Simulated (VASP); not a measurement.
# GdSi2Rh2 with LDA + U: from relaxation to properties, part 7 of 9

What structure and properties does LDA + U give GdSi2Rh2, and how near are they to the measured ones? The start is a computed cell from the Materials Project.

VASP 6.6.1; LDA, DFT+U (Gd f 7 eV, Rh d 4 eV), spin-polarised from a ferromagnetic start; plane waves and PAW (Gd, Si, Rh_pv).

Still holding for the runs below: The cell holds one magnetic atom, so no antiferromagnetic order fits into it.

So far, moment of the cell, from the last line of the log (μB): step 3 (relaxing cell and atoms (LDA + U)) 7.24; step 7 (density of states (LDA + U)) 7.22. The relaxed cell has a = 3.984, c = 9.850 Å (conventional setting).

## 8. Vibrations at Γ (LDA + U)

Zone-centre modes test whether the atoms sit at a minimum within this cell. IBRION = 6 takes the force constants from differences of forces between displaced cells, so the forces must be tight.

Contents of INCAR:

```
SYSTEM = GdSi2Rh2
PREC = Accurate
ENCUT = 450
EDIFF = 1E-08
NELM = 150
ISMEAR = 1
SIGMA = 0.2
LREAL = .FALSE.
ALGO = Normal
GGA = CA
NBANDS = 37
ISPIN = 2
MAGMOM = 6.936 -0.004 -0.004 0.01 0.01
LDAU = .TRUE.
LDAUTYPE = 2
LDAUL = 3 -1 2
LDAUU = 7 0 4
LDAUJ = 0 0 0
LDAUPRINT = 1
LASPH = .TRUE.
LMAXMIX = 6
AMIX = 0.2
BMIX = 1E-04
AMIX_MAG = 0.8
BMIX_MAG = 1E-04
LORBIT = 11
LWAVE = .FALSE.
LCHARG = .FALSE.
KPAR = 4
IBRION = 6
NFREE = 2
POTIM = 0.015
ISIF = 2
NSW = 1
```

Contents of POSCAR:

```
GdSi2Rh2
1.0
   -1.9920775100      1.9920775100      4.9248211140
    1.9920775100     -1.9920775100      4.9248211140
    1.9920775100      1.9920775100     -4.9248211140
Gd Si Rh
1 2 2
Direct
    0.0000000000      0.0000000000      0.0000000000
    0.6239707304      0.6239707304      0.0000000000
    0.3760292696      0.3760292696      0.0000000000
    0.7500000000      0.2500000000      0.5000000000
    0.2500000000      0.7500000000      0.5000000000
```

Contents of KPOINTS:

```
Automatic mesh
0
Gamma
11 11 11
0 0 0
```

Potentials, in the order of the species: Gd, Si and Rh_pv (PBE family, release 64).

Started as:

```
> mpirun -np 4 vasp_std
```

Log:

```text
[... set-up lines as in an earlier step ...]
 entering main loop
       N       E                     dE             d eps       ncg     rms          rms(c)
DAV:   1     0.453984805195E+03    0.45398E+03   -0.25003E+04 29866   0.598E+03
DAV:   2     0.145972928464E+02   -0.43939E+03   -0.40655E+03 28883   0.860E+02
DAV:   3    -0.306208982350E+02   -0.45218E+02   -0.43302E+02 28937   0.163E+02
DAV:   4    -0.341248741770E+02   -0.35040E+01   -0.34801E+01 36020   0.335E+01
DAV:   5    -0.343080313344E+02   -0.18316E+00   -0.18284E+00 33245   0.866E+00    0.483E+01
DAV:   6    -0.385415719449E+02   -0.42335E+01   -0.71486E+00 26434   0.117E+02    0.417E+01
DAV:   7    -0.388319837408E+02   -0.29041E+00   -0.20096E+00 31424   0.250E+01    0.382E+01
DAV:   8    -0.388530702573E+02   -0.21087E-01   -0.37882E-01 33050   0.747E+00    0.278E+01
DAV:   9    -0.388730989419E+02   -0.20029E-01   -0.44301E-01 30946   0.550E+00    0.991E+00
DAV:  10    -0.388647516268E+02    0.83473E-02   -0.87671E-02 29310   0.231E+00    0.356E+00
DAV:  11    -0.388668907104E+02   -0.21391E-02   -0.11594E-02 32406   0.727E-01    0.252E+00
DAV:  12    -0.388669635626E+02   -0.72852E-04   -0.24648E-03 32183   0.610E-01    0.188E+00
DAV:  13    -0.388669319020E+02    0.31661E-04   -0.39139E-03 28790   0.728E-01    0.501E-01
DAV:  14    -0.388669785619E+02   -0.46660E-04   -0.51667E-04 30636   0.189E-01    0.152E-01
DAV:  15    -0.388669552056E+02    0.23356E-04   -0.18166E-04 27095   0.103E-01    0.127E-01
DAV:  16    -0.388669650764E+02   -0.98708E-05   -0.19902E-05 31291   0.290E-02    0.587E-02
DAV:  17    -0.388669699491E+02   -0.48727E-05   -0.54151E-06 31510   0.200E-02    0.361E-02
DAV:  18    -0.388669718800E+02   -0.19308E-05   -0.19001E-06 27529   0.978E-03    0.161E-02
DAV:  19    -0.388669725057E+02   -0.62569E-06   -0.74261E-07 29600   0.732E-03    0.104E-02
DAV:  20    -0.388669728651E+02   -0.35945E-06   -0.43334E-07 27115   0.482E-03    0.372E-03
DAV:  21    -0.388669728698E+02   -0.46530E-08   -0.71642E-08 25823   0.189E-03
   1 F= -.38866973E+02 E0= -.38866989E+02  d E =0.481910E-04  mag=     7.2128
 Found     6 degrees of freedom:
 Finite differences POTIM= 0.01500 DOF=   6
 bond charge predicted
       N       E                     dE             d eps       ncg     rms          rms(c)
DAV:   1    -0.388288116771E+02    0.38161E-01   -0.11758E+00 42151   0.113E+01    0.267E+00
DAV:   2    -0.388637613649E+02   -0.34950E-01   -0.54968E-02 50107   0.189E+00    0.702E-01
DAV:   3    -0.388661033956E+02   -0.23420E-02   -0.72911E-03 52502   0.516E-01    0.742E-01
DAV:   4    -0.388662158812E+02   -0.11249E-03   -0.11682E-03 54716   0.116E-01    0.537E-01
DAV:   5    -0.388662996375E+02   -0.83756E-04   -0.10412E-04 54153   0.856E-02    0.275E-01
DAV:   6    -0.388662943745E+02    0.52630E-05   -0.43540E-05 55325   0.455E-02    0.150E-01
DAV:   7    -0.388662921034E+02    0.22711E-05   -0.27994E-05 53211   0.467E-02    0.436E-02
DAV:   8    -0.388662937182E+02   -0.16148E-05   -0.10563E-05 56753   0.180E-02    0.177E-02
DAV:   9    -0.388662942375E+02   -0.51937E-06   -0.15557E-06 58022   0.693E-03    0.155E-02
DAV:  10    -0.388662945604E+02   -0.32285E-06   -0.41526E-07 55311   0.659E-03    0.545E-03
DAV:  11    -0.388662946172E+02   -0.56785E-07   -0.84811E-08 51164   0.214E-03    0.416E-03
DAV:  12    -0.388662946096E+02    0.75906E-08   -0.87332E-09 22524   0.110E-03
   2 F= -.38866295E+02 E0= -.38866312E+02  d E =0.529696E-04  mag=     7.2127
[... from here on, the cycles between the ionic steps are left out ...]
   3 F= -.38866295E+02 E0= -.38866312E+02  d E =0.529717E-04  mag=     7.2127
   4 F= -.38866151E+02 E0= -.38866168E+02  d E =0.511578E-04  mag=     7.2128
   5 F= -.38866151E+02 E0= -.38866168E+02  d E =0.511722E-04  mag=     7.2128
   6 F= -.38865727E+02 E0= -.38865743E+02  d E =0.497816E-04  mag=     7.2128
   7 F= -.38865727E+02 E0= -.38865743E+02  d E =0.497878E-04  mag=     7.2128
   8 F= -.38864751E+02 E0= -.38864806E+02  d E =0.162154E-03  mag=     7.2185
   9 F= -.38865876E+02 E0= -.38865857E+02  d E =-.572674E-04  mag=     7.2070
  10 F= -.38865063E+02 E0= -.38865079E+02  d E =0.507112E-04  mag=     7.2127
  11 F= -.38865063E+02 E0= -.38865079E+02  d E =0.506552E-04  mag=     7.2127
  12 F= -.38865808E+02 E0= -.38865826E+02  d E =0.537173E-04  mag=     7.2126
 Finite differences progress:
  Degree of freedom:   6/  6
  Displacement:        1/  2
  Total:              11/ 12
 bond charge predicted
       N       E                     dE             d eps       ncg     rms          rms(c)
DAV:   1    -0.388033481689E+02    0.62460E-01   -0.54854E+00 36128   0.248E+01    0.637E-01
DAV:   2    -0.388658307236E+02   -0.62483E-01   -0.63250E-01 44687   0.683E+00    0.308E-01
DAV:   3    -0.388664034400E+02   -0.57272E-03   -0.12703E-02 47455   0.596E-01    0.246E-01
DAV:   4    -0.388660002992E+02    0.40314E-03   -0.16983E-03 53618   0.293E-01    0.150E-01
DAV:   5    -0.388658323537E+02    0.16795E-03   -0.31314E-04 43403   0.168E-01    0.731E-02
DAV:   6    -0.388658077844E+02    0.24569E-04   -0.12470E-04 51281   0.111E-01    0.439E-02
DAV:   7    -0.388658082452E+02   -0.46078E-06   -0.17713E-05 48828   0.358E-02    0.402E-02
DAV:   8    -0.388658080487E+02    0.19650E-06   -0.21562E-06 55686   0.168E-02    0.282E-02
DAV:   9    -0.388658079845E+02    0.64147E-07   -0.76277E-07 51340   0.134E-02    0.145E-02
DAV:  10    -0.388658080602E+02   -0.75657E-07   -0.46423E-07 56912   0.982E-03    0.251E-03
DAV:  11    -0.388658080649E+02   -0.47221E-08   -0.17937E-07 59072   0.319E-03    0.422E-03
DAV:  12    -0.388658080656E+02   -0.72032E-09   -0.41283E-09 22503   0.378E-04
  13 F= -.38865808E+02 E0= -.38865826E+02  d E =0.537043E-04  mag=     7.2126
 Finite differences progress:
  Degree of freedom:   6/  6
  Displacement:        2/  2
  Total:              12/ 12
```

The job ended after 78 min (4 MPI ranks of Intel Xeon Platinum 8259CL at 2.50GHz (Skylake/Cascade Lake), shared host; peak memory 8.2 GiB; 5.2 h of CPU time).

Parts of OUTCAR (step 8):

```text
   k-points           NKPTS =    126   k-points in BZ     NKDIM =    126   number of bands    NBANDS=     37

   NELECT =      56.0000    total number of electrons

atom =   1  type =  1  l = 3

 onsite density matrix

spin component  1

  0.9902 -0.0000  0.0002 -0.0000 -0.0000  0.0000 -0.0000
 -0.0000  0.9905  0.0000  0.0000  0.0000 -0.0000 -0.0000
  0.0002  0.0000  0.9908  0.0000 -0.0000  0.0000 -0.0000
 -0.0000  0.0000  0.0000  0.9911  0.0000  0.0000 -0.0000
 -0.0000  0.0000 -0.0000  0.0000  0.9908  0.0000 -0.0002
  0.0000 -0.0000  0.0000  0.0000  0.0000  0.9910  0.0000
 -0.0000 -0.0000 -0.0000 -0.0000 -0.0002  0.0000  0.9902

spin component  2

  0.0028 -0.0000 -0.0007 -0.0000 -0.0000  0.0000  0.0000
 -0.0000  0.0030  0.0000  0.0000  0.0000 -0.0000 -0.0000
 -0.0007  0.0000  0.0039  0.0000 -0.0000  0.0000 -0.0000
 -0.0000  0.0000  0.0000  0.0031  0.0000  0.0000 -0.0000
 -0.0000  0.0000 -0.0000  0.0000  0.0039  0.0000  0.0006
  0.0000 -0.0000  0.0000  0.0000  0.0000  0.0045  0.0000
  0.0000 -0.0000 -0.0000 -0.0000  0.0006  0.0000  0.0027

 occupancies and eigenvectors

  o =  0.0025  v =  0.0000  0.0000  0.0000  0.0000  0.0000  0.0000  0.0000  0.0000  0.0000 -0.0000 -0.0000  0.4165  0.0000 -0.9091      0.0000  0.0000  0.0000  0.0000  0.0000  0.0000  0.0000  0.0000  0.0000  0.0000  0.0000  0.0000  0.0000  0.0000
  o =  0.0025  v =  0.0000  0.0000  0.0000  0.0000  0.0000  0.0000  0.0000  0.9089  0.0000  0.4169 -0.0000  0.0000 -0.0000  0.0000      0.0000  0.0000  0.0000  0.0000  0.0000  0.0000  0.0000  0.0000  0.0000  0.0000  0.0000  0.0000  0.0000  0.0000
  o =  0.0030  v =  0.0000  0.0000  0.0000  0.0000  0.0000  0.0000  0.0000  0.0000 -1.0000  0.0000  0.0000 -0.0000  0.0000 -0.0000      0.0000  0.0000  0.0000  0.0000  0.0000  0.0000  0.0000  0.0000  0.0000  0.0000  0.0000  0.0000  0.0000  0.0000
  o =  0.0031  v =  0.0000  0.0000  0.0000  0.0000  0.0000  0.0000  0.0000  0.0000  0.0000 -0.0000  0.9996  0.0000 -0.0287 -0.0000      0.0000  0.0000  0.0000  0.0000  0.0000  0.0000  0.0000  0.0000  0.0000  0.0000  0.0000  0.0000  0.0000  0.0000
  o =  0.0042  v =  0.0000  0.0000  0.0000  0.0000  0.0000  0.0000  0.0000  0.0000 -0.0000  0.0000  0.0000  0.9091 -0.0000  0.4165      0.0000  0.0000  0.0000  0.0000  0.0000  0.0000  0.0000  0.0000  0.0000  0.0000  0.0000  0.0000  0.0000  0.0000
  o =  0.0042  v =  0.0000  0.0000  0.0000  0.0000  0.0000  0.0000  0.0000 -0.4169  0.0000  0.9089  0.0000 -0.0000  0.0000 -0.0000      0.0000  0.0000  0.0000  0.0000  0.0000  0.0000  0.0000  0.0000  0.0000  0.0000  0.0000  0.0000  0.0000  0.0000
  o =  0.0045  v =  0.0000  0.0000  0.0000  0.0000  0.0000  0.0000  0.0000  0.0000  0.0000 -0.0000  0.0287  0.0000  0.9996  0.0000      0.0000  0.0000  0.0000  0.0000  0.0000  0.0000  0.0000  0.0000  0.0000  0.0000  0.0000  0.0000  0.0000  0.0000
  o =  0.9901  v =  0.0000 -0.0000 -0.0000 -0.0000 -0.3189  0.0000 -0.9478  0.0000  0.0000  0.0000  0.0000  0.0000  0.0000  0.0000      0.0000  0.0000  0.0000  0.0000  0.0000  0.0000  0.0000  0.0000  0.0000  0.0000  0.0000  0.0000  0.0000  0.0000
  o =  0.9901  v =  0.9483  0.0000 -0.3174  0.0000 -0.0000  0.0000 -0.0000  0.0000  0.0000  0.0000  0.0000  0.0000  0.0000  0.0000      0.0000  0.0000  0.0000  0.0000  0.0000  0.0000  0.0000  0.0000  0.0000  0.0000  0.0000  0.0000  0.0000  0.0000
  o =  0.9905  v = -0.0000  1.0000 -0.0000  0.0000 -0.0000  0.0000 -0.0000  0.0000  0.0000  0.0000  0.0000  0.0000  0.0000  0.0000      0.0000  0.0000  0.0000  0.0000  0.0000  0.0000  0.0000  0.0000  0.0000  0.0000  0.0000  0.0000  0.0000  0.0000
  o =  0.9909  v =  0.0000 -0.0000 -0.0000  0.0000 -0.9478  0.0000  0.3189  0.0000  0.0000  0.0000  0.0000  0.0000  0.0000  0.0000      0.0000  0.0000  0.0000  0.0000  0.0000  0.0000  0.0000  0.0000  0.0000  0.0000  0.0000  0.0000  0.0000  0.0000
[...]
X         Y         Z           dx          dy          dz
      0.000000  0.000000  0.000000    -0.000000    0.000000    0.000000
      0.000000  0.000000  6.145888     0.000000    0.000000   -0.000000
      0.000000  0.000000  3.703754     0.000000   -0.000000   -0.000000
     -0.000000  1.992078  2.462411     0.000000   -0.000000   -0.707107
      1.992078 -0.000000  2.462411     0.000000    0.000000    0.707107

  10 f  =    4.244068 THz    26.666267 2PiTHz  141.566875 cm-1    17.552048 meV
             X         Y         Z           dx          dy          dz
      0.000000  0.000000  0.000000    -0.000000   -0.000000    0.788916
      0.000000  0.000000  6.145888     0.000000    0.000000   -0.155594
      0.000000  0.000000  3.703754     0.000000    0.000000   -0.155594
     -0.000000  1.992078  2.462411     0.000000    0.000000   -0.405705
      1.992078 -0.000000  2.462411     0.000000    0.000000   -0.405705

  11 f  =    3.612674 THz    22.699097 2PiTHz  120.505819 cm-1    14.940811 meV
             X         Y         Z           dx          dy          dz
      0.000000  0.000000  0.000000     0.657338    0.423836    0.000000
      0.000000  0.000000  6.145888    -0.087932   -0.056696   -0.000000
      0.000000  0.000000  3.703754    -0.087932   -0.056696   -0.000000
     -0.000000  1.992078  2.462411    -0.359714   -0.231935   -0.000000
      1.992078 -0.000000  2.462411    -0.359714   -0.231935   -0.000000

  12 f  =    3.612674 THz    22.699097 2PiTHz  120.505819 cm-1    14.940811 meV
             X         Y         Z           dx          dy          dz
      0.000000  0.000000  0.000000    -0.423836    0.657338   -0.000000
      0.000000  0.000000  6.145888     0.056696   -0.087932    0.000000
      0.000000  0.000000  3.703754     0.056696   -0.087932   -0.000000
     -0.000000  1.992078  2.462411     0.231935   -0.359714    0.000000
      1.992078 -0.000000  2.462411     0.231935   -0.359714   -0.000000

  13 f/i=    0.003070 THz     0.019292 2PiTHz    0.102418 cm-1     0.012698 meV
             X         Y         Z           dx          dy          dz
      0.000000  0.000000  0.000000    -0.000000   -0.000000   -0.611950
      0.000000  0.000000  6.145888    -0.000000   -0.000000   -0.259027
      0.000000  0.000000  3.703754    -0.000000   -0.000000   -0.259027
     -0.000000  1.992078  2.462411    -0.000000   -0.000000   -0.495645
      1.992078 -0.000000  2.462411    -0.000000   -0.000000   -0.495645

  14 f/i=    0.003555 THz     0.022336 2PiTHz    0.118578 cm-1     0.014702 meV
             X         Y         Z           dx          dy          dz
      0.000000  0.000000  0.000000    -0.564615    0.235691   -0.000000
      0.000000  0.000000  6.145888    -0.239056    0.099790   -0.000000
      0.000000  0.000000  3.703754    -0.239056    0.099790   -0.000000
     -0.000000  1.992078  2.462411    -0.457449    0.190956   -0.000000
      1.992078 -0.000000  2.462411    -0.457449    0.190956   -0.000000

  15 f/i=    0.003555 THz     0.022336 2PiTHz    0.118578 cm-1     0.014702 meV
             X         Y         Z           dx          dy          dz
      0.000000  0.000000  0.000000     0.235691    0.564615   -0.000000
      0.000000  0.000000  6.145888     0.099790    0.239056   -0.000000
      0.000000  0.000000  3.703754     0.099790    0.239056   -0.000000
     -0.000000  1.992078  2.462411     0.190956    0.457449   -0.000000
      1.992078 -0.000000  2.462411     0.190956    0.457449   -0.000000

 ELASTIC MODULI CONTR FROM IONIC RELAXATION (kBar)
 Direction    XX          YY          ZZ          XY          YZ          ZX
 --------------------------------------------------------------------------------
 XX        -213.3389    -35.3659   -130.4048      0.0000     -0.0000      0.0000
 YY         -35.3659   -213.3389   -130.4048      0.0000     -0.0000      0.0000
 ZZ        -130.4048   -130.4048   -136.7519      0.0000     -0.0000      0.0000
 XY           0.0000      0.0000      0.0000      0.0000      0.0000      0.0000
 YZ          -0.0000     -0.0000     -0.0000      0.0000   -179.4258     -0.0000
 ZX           0.0000      0.0000      0.0000      0.0000     -0.0000   -179.4258
 --------------------------------------------------------------------------------

 magnetization (x)
# of ion       s       p       d       f       tot
--------------------------------------------------
    1       -0.002  -0.061   0.092   6.906   6.934
    2       -0.004  -0.001   0.000   0.000  -0.005
    3       -0.004  -0.001   0.000   0.000  -0.005
    4       -0.002  -0.000   0.004   0.000   0.002
    5       -0.002  -0.000   0.004   0.000   0.002
--------------------------------------------------
tot         -0.015  -0.063   0.100   6.906   6.927

[... 6 parts as in an earlier step ...]

[... 15 further parts left out ...]
[key lines of the parts left out:]
E-fermi :   8.8845
```

The last energy, forces, stress and levels in OUTCAR belong to the last displaced cell, not to the cell of POSCAR. DFT+U on an f shell has many metastable occupations, and no search among them was made. A U on the itinerant d states of such a compound is hard to justify; it moves the bands at the Fermi level.

Numbers from this step:

```
bands                     : 37
irreducible k-points      : 126
pressure of the cell      : -0.06267 GPa
largest force of the cell : 0.03721 eV/Å
```

Modes at Γ, with each element's share of the kinetic energy:

```
mode  frequency (cm⁻¹)  symmetry  Gd %  Si %  Rh %
   1              -0.1  acoustic    37    13    49
   2              -0.1  acoustic    37    13    49
   3              -0.1  acoustic    37    13    49
   4             120.5        Eu    61     2    37
   5             120.5        Eu    61     2    37
   6             141.6       A2u    62     5    33
   7             169.4        Bg     0     0   100
   8             219.3        Eg     0    23    77
   9             219.3        Eg     0    23    77
  10             329.3       A2u     0    82    18
  11             350.2        Eu     1    84    14
  12             350.2        Eu     1    84    14
  13             361.4        Eg     0    77    23
  14             361.4        Eg     0    77    23
  15             443.9       A1g     0   100     0
```

Displacements in mode 4 (120.5 cm⁻¹), the largest set to 1:
```
Gd1 -0.64  1.00  0.00
Si2  0.20 -0.32  0.00
Si3  0.20 -0.32  0.00
Rh4  0.44 -0.68  0.00
Rh5  0.44 -0.68  0.00
```

Displacements in mode 14 (361.4 cm⁻¹), the largest set to 1:
```
Gd1  0.00  0.00  0.00
Si2  1.00  0.11  0.00
Si3 -1.00 -0.11  0.00
Rh4 -0.28  0.03  0.00
Rh5  0.28 -0.03  0.00
```

The three acoustic modes lie within 0.1 cm⁻¹ of zero, and all others are real. By the characters of their eigenvectors the optical modes sort into (cm⁻¹) Raman active: Bg 169, Eg 219, Eg 361, A1g 444; infrared active: Eu 121, A2u 142, A2u 329, Eu 350. B labels carry no number here, since it depends on the setting of the axes. With a centre of inversion no mode is active in both.

(Part 7 of 9 ends here.)

[Lines on the potential files, build, host, timing and source positions are cut from VASP's logs without a mark.]

[Logs are printed without paths, hosts, clocks, repeated set-up lines and the standing remarks that a program may print on its own settings, such as how far it seeks lower states.]

[Hosts, paths, dates, database ids (printed as entryN), source tags and the programs' standing remarks are cut or masked in the printed files.]

[A measured line is paired with the nearest computed mode of its activity, which favours agreement.]

[In band tables of VASP the shares of atoms and orbitals are scaled to a sum of 1 inside the atoms' spheres.]
